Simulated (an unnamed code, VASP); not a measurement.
**Pt3PbC: VASP beside the unnamed code**

Wanted: the spread between two codes on one cell, functional and k mesh. The cell is taken from a series of runs on this material, whose earlier steps may have relaxed, scaled, displaced or heated it; both programs get it as it stands.

Method: plane waves, with VASP 6.6.1 beside it; PBEsol, in the unnamed code.

## Step 1: The starting structure

The structure is cubic, space group Pm-3m (No. 221). The conventional cell has a = 4.281 Å, b = 4.281 Å, c = 4.281 Å, α = 90.00°, β = 90.00°, γ = 90.00°. Pt has 2 C at 2.14 Å and 8 Pt at 3.03 Å and 4 Pb at 3.03 Å nearest. Nearest to Pb lie 12 Pt at 3.03 Å. Nearest to C lie 6 Pt at 2.14 Å. Farther neighbours are not listed.

Coordinates:

```xyz
5
Lattice="4.2811 0.0000 0.0000 0.0000 4.2811 0.0000 0.0000 0.0000 4.2811" Properties=species:S:1:pos:R:3 pbc="T T T"
Pt    0.0000    2.1406    2.1406
Pt    2.1406    2.1406    0.0000
Pt    2.1406    0.0000    2.1406
Pb    0.0000    0.0000    0.0000
C     2.1406    2.1406    2.1406
```

## Step 2: VASP: zone-centre phonons, PBEsol

Second derivatives magnify differences that forces hide, and they need a tight electronic threshold.

Lines of VASP's logs that name or quote its potential files are left out.

Input file INCAR:

```
SYSTEM = Pt3PbC
PREC = Accurate
ENCUT = 600
EDIFF = 1E-08
NELM = 120
ISMEAR = 1
SIGMA = 0.2
LREAL = .FALSE.
ALGO = Normal
GGA = PS
NBANDS = 30
LASPH = .TRUE.
LORBIT = 11
LWAVE = .FALSE.
LCHARG = .FALSE.
ISIF = 2
IBRION = 8
GGA_COMPAT = .FALSE.
KPAR = 2
```

Input file POSCAR:

```
Pt3PbC
1.0
    4.2811329647      0.0000000000      0.0000000000
    0.0000000000      4.2811329647      0.0000000000
    0.0000000000      0.0000000000      4.2811329647
Pt Pb C
3 1 1
Direct
    0.0000000000      0.5000000000      0.5000000000
    0.5000000000      0.5000000000      0.0000000000
    0.5000000000      0.0000000000      0.5000000000
    0.0000000000      0.0000000000      0.0000000000
    0.5000000000      0.5000000000      0.5000000000
```

Input file KPOINTS:

```
Automatic mesh
0
Gamma
8 8 8
0 0 0
```

PAW data sets: Pt, Pb_d and C (PBE family, release 64).

Started as:

```console
$ mpirun -np 2 vasp_std
```

Numbers of over 12 decimals in the logs are rounded to 6 here.

Log:

```text
[banner, memory and clock lines left out]
running    2 mpi-ranks, on    1 nodes
 distrk:  each k-point on    1 cores,    2 groups
 distr:  one band on    1 cores,    1 groups

 POSCAR found type information on POSCAR PtPbC
 POSCAR found :  3 types and       5 ions
|                                                                             |
|               ----> ADVICE to this user running VASP <----                  |
|                                                                             |
|     You enforced a specific xc type in the INCAR file but a different       |
|     [... a line on the potential file left out ...]
|     I HOPE YOU KNOW WHAT YOU ARE DOING!                                     |
|                                                                             |

 LDA part: xc-table for (Slater+PW92), standard interpolation
 POSCAR, INCAR and KPOINTS ok, starting setup
 FFT: planning ... GRIDC
 FFT: planning ... GRID_SOFT
 FFT: planning ... GRID
 WAVECAR not read
 entering main loop
       N       E                     dE             d eps       ncg     rms          rms(c)
DAV:   1     0.473279216145E+03    0.47328E+03   -0.25112E+04  2108   0.196E+03
DAV:   2     0.101822844352E+02   -0.46310E+03   -0.43661E+03  2270   0.481E+02
DAV:   3    -0.326672119592E+02   -0.42849E+02   -0.39708E+02  2618   0.138E+02
DAV:   4    -0.344607227699E+02   -0.17935E+01   -0.17702E+01  2390   0.267E+01
DAV:   5    -0.345336606756E+02   -0.72938E-01   -0.72872E-01  3014   0.569E+00    0.242E+01
DAV:   6    -0.327844154521E+02    0.17492E+01   -0.74354E+00  2402   0.173E+01    0.113E+01
DAV:   7    -0.326394741252E+02    0.14494E+00   -0.77467E-01  2356   0.658E+00    0.723E+00
DAV:   8    -0.326079373436E+02    0.31537E-01   -0.14037E-01  2648   0.265E+00    0.490E-01
DAV:   9    -0.326021795082E+02    0.57578E-02   -0.20825E-02  2742   0.115E+00    0.200E-01
DAV:  10    -0.326020654784E+02    0.11403E-03   -0.27594E-03  2386   0.391E-01    0.600E-02
DAV:  11    -0.326020513514E+02    0.14127E-04   -0.18002E-04  2748   0.123E-01    0.198E-02
DAV:  12    -0.326020498903E+02    0.14611E-05   -0.19617E-05  2878   0.480E-02    0.813E-03
DAV:  13    -0.326020503363E+02   -0.44595E-06   -0.10412E-06  2870   0.117E-02    0.193E-03
DAV:  14    -0.326020503896E+02   -0.53384E-07   -0.64554E-08  2496   0.207E-03    0.808E-04
DAV:  15    -0.326020503379E+02    0.51709E-07   -0.18172E-08  1746   0.156E-03    0.894E-05
DAV:  16    -0.326020503393E+02   -0.13888E-08   -0.28959E-09  1392   0.469E-04
   1 F= -.32602050E+02 E0= -.32601353E+02  d E =-.209122E-02
 Linear response reoptimize wavefunctions to high precision
DAV:   1    -0.326020503389E+02    0.46657E-09   -0.65492E-10  1404   0.257E-04
DAV:   2    -0.326020503389E+02   -0.20009E-10   -0.21796E-10  1272   0.125E-04
 Linear response DOF=           4
 Linear response progress:
  Degree of freedom:   1/  4
       N       E                     dE             d eps       ncg     rms          rms(c)
RMM:   1    -0.269239171131E+00   -0.26924E+00   -0.29669E-01  7985   0.246E+00
RMM:   2    -0.256307911127E+00    0.12931E-01   -0.12920E-02  7761   0.658E-01    0.114E-01
RMM:   3    -0.256470606440E+00   -0.16270E-03   -0.19660E-03  7704   0.292E-01    0.640E-02
RMM:   4    -0.256565781231E+00   -0.95175E-04   -0.49824E-04  7957   0.130E-01    0.273E-02
RMM:   5    -0.256664904825E+00   -0.99124E-04   -0.66573E-05  7454   0.504E-02    0.836E-03
RMM:   6    -0.256683263403E+00   -0.18359E-04   -0.10859E-05  7830   0.196E-02    0.383E-03
RMM:   7    -0.256705659637E+00   -0.22396E-04   -0.14356E-06  7795   0.750E-03    0.182E-03
RMM:   8    -0.256728046896E+00   -0.22387E-04   -0.29430E-07  7891   0.277E-03    0.163E-04
RMM:   9    -0.256726048013E+00    0.19989E-05   -0.52819E-08  7984   0.121E-03    0.135E-04
RMM:  10    -0.256726019203E+00    0.28809E-07   -0.39777E-09  8208   0.457E-04    0.387E-05
RMM:  11    -0.256726038542E+00   -0.19339E-07    0.11433E-08  7945   0.205E-04    0.172E-05
RMM:  12    -0.256725883679E+00    0.15486E-06    0.45678E-09  8308   0.836E-05    0.729E-06
RMM:  13    -0.256725895583E+00   -0.11904E-07    0.12791E-10  7948   0.392E-05    0.175E-06
RMM:  14    -0.256725905277E+00   -0.96941E-08    0.37564E-09  7827   0.168E-05    0.103E-06
 first order change of Fermi-energy   0.92147E-03
 force on displaced ion       1 direction 1 :  -7.499   0.000   0.000
 Linear response progress:
  Degree of freedom:   2/  4
       N       E                     dE             d eps       ncg     rms          rms(c)
RMM:   1    -0.268864265618E+00   -0.26886E+00   -0.27944E-01 13476   0.247E+00
RMM:   2    -0.263209306413E+00    0.56550E-02   -0.16926E-02 12912   0.735E-01    0.115E-01
RMM:   3    -0.263289977733E+00   -0.80671E-04   -0.21356E-03 12508   0.295E-01    0.732E-02
RMM:   4    -0.263850495397E+00   -0.56052E-03   -0.74668E-04 11982   0.155E-01    0.192E-02
RMM:   5    -0.263796450971E+00    0.54044E-04   -0.63502E-05 12601   0.596E-02    0.121E-02
RMM:   6    -0.263768380400E+00    0.28071E-04   -0.21335E-05 12549   0.276E-02    0.641E-03
RMM:   7    -0.263763659630E+00    0.47208E-05   -0.58074E-06 13369   0.138E-02    0.207E-03
RMM:   8    -0.263766912755E+00   -0.32531E-05   -0.10070E-06 12285   0.662E-03    0.108E-03
RMM:   9    -0.263759847280E+00    0.70655E-05   -0.17859E-07 13152   0.279E-03    0.386E-04
RMM:  10    -0.263758942507E+00    0.90477E-06   -0.31221E-09 13009   0.121E-03    0.266E-04
RMM:  11    -0.263758011377E+00    0.93113E-06   -0.88530E-11 12886   0.621E-04    0.116E-04
RMM:  12    -0.263756996249E+00    0.10151E-05    0.15276E-08 12271   0.312E-04    0.362E-05
RMM:  13    -0.263757206829E+00   -0.21058E-06    0.18252E-08 13422   0.152E-04    0.109E-05
RMM:  14    -0.263757323525E+00   -0.11670E-06   -0.51934E-09 13714   0.709E-05    0.676E-06
RMM:  15    -0.263757278864E+00    0.44661E-07    0.76829E-09 13204   0.321E-05    0.166E-06
RMM:  16    -0.263757274388E+00    0.44757E-08   -0.26884E-09 12967   0.162E-05    0.723E-07
 first order change of Fermi-energy  -0.41913E-04
 force on displaced ion       1 direction 2 :   0.000  -1.616   0.000
 Linear response progress:
  Degree of freedom:   3/  4
       N       E                     dE             d eps       ncg     rms          rms(c)
RMM:   1    -0.335286360833E+00   -0.33529E+00   -0.11879E-01  6453   0.415E+00
RMM:   2    -0.336488435842E+00   -0.12021E-02   -0.10957E-02  6728   0.665E-01    0.453E-02
RMM:   3    -0.336296511985E+00    0.19192E-03   -0.93891E-04  7379   0.178E-01    0.234E-02
RMM:   4    -0.336011719448E+00    0.28479E-03   -0.14943E-04  7478   0.758E-02    0.438E-03
RMM:   5    -0.335998025108E+00    0.13694E-04   -0.19100E-05  7313   0.289E-02    0.305E-03
RMM:   6    -0.335982580898E+00    0.15444E-04   -0.37711E-06  7419   0.127E-02    0.220E-03
RMM:   7    -0.335976334215E+00    0.62467E-05   -0.11782E-06  7735   0.640E-03    0.514E-04
RMM:   8    -0.335977039375E+00   -0.70516E-06   -0.28813E-07  7693   0.315E-03    0.286E-04
RMM:   9    -0.335977187227E+00   -0.14785E-06   -0.88669E-08  7727   0.142E-03    0.859E-05
RMM:  10    -0.335977029501E+00    0.15773E-06   -0.31731E-08  7783   0.699E-04    0.472E-05
RMM:  11    -0.335977413251E+00   -0.38375E-06   -0.19707E-08  8000   0.342E-04    0.163E-05
RMM:  12    -0.335977403370E+00    0.98813E-08   -0.11431E-08  7975   0.169E-04    0.638E-06
 first order change of Fermi-energy  -0.22176E-03
 force on displaced ion       4 direction 1 :  -4.739   0.000  -0.000
 Linear response progress:
  Degree of freedom:   4/  4
       N       E                     dE             d eps       ncg     rms          rms(c)
RMM:   1    -0.122051327497E+00   -0.12205E+00    0.68153E-02  9284   0.135E+00
RMM:   2    -0.117869182919E+00    0.41821E-02   -0.56547E-03  7555   0.389E-01    0.136E-01
RMM:   3    -0.118054293969E+00   -0.18511E-03   -0.14081E-03  7415   0.204E-01    0.664E-02
RMM:   4    -0.118458731947E+00   -0.40444E-03   -0.64669E-04  7639   0.119E-01    0.191E-02
RMM:   5    -0.118416599242E+00    0.42133E-04   -0.77435E-05  7306   0.572E-02    0.911E-03
RMM:   6    -0.118446804096E+00   -0.30205E-04   -0.14802E-05  7479   0.248E-02    0.511E-03
RMM:   7    -0.118477315242E+00   -0.30511E-04   -0.53453E-06  7790   0.137E-02    0.206E-03
RMM:   8    -0.118465679458E+00    0.11636E-04   -0.88487E-07  7602   0.586E-03    0.695E-04
RMM:   9    -0.118461730051E+00    0.39494E-05   -0.34760E-07  7827   0.285E-03    0.315E-04
RMM:  10    -0.118461660127E+00    0.69924E-07   -0.94154E-08  7874   0.122E-03    0.654E-05
RMM:  11    -0.118461352171E+00    0.30796E-06   -0.24439E-08  8098   0.469E-04    0.515E-05
RMM:  12    -0.118461432851E+00   -0.80679E-07    0.15124E-09  7825   0.211E-04    0.194E-05
RMM:  13    -0.118461557011E+00   -0.12416E-06   -0.99176E-09  8258   0.944E-05    0.555E-06
RMM:  14    -0.118461555214E+00    0.17966E-08    0.42314E-09  7719   0.390E-05    0.417E-06
 first order change of Fermi-energy  -0.28590E-03
 force on displaced ion       5 direction 1 :  -1.493   0.000  -0.000
 Linear response finished
```

(Continued in part 2 of 3.)

[Lines on the potential files, build, host, timing and source positions are cut from VASP's logs without a mark.]

[Logs are printed without paths, hosts, clocks, repeated set-up lines and the standing remarks that a program may print on its own settings, such as how far it seeks lower states.]

[Hosts, paths, dates, database ids (printed as entryN), source tags and the programs' standing remarks are cut or masked in the printed files.]

[VASP runs that did not converge can be left out without a line of their own.]
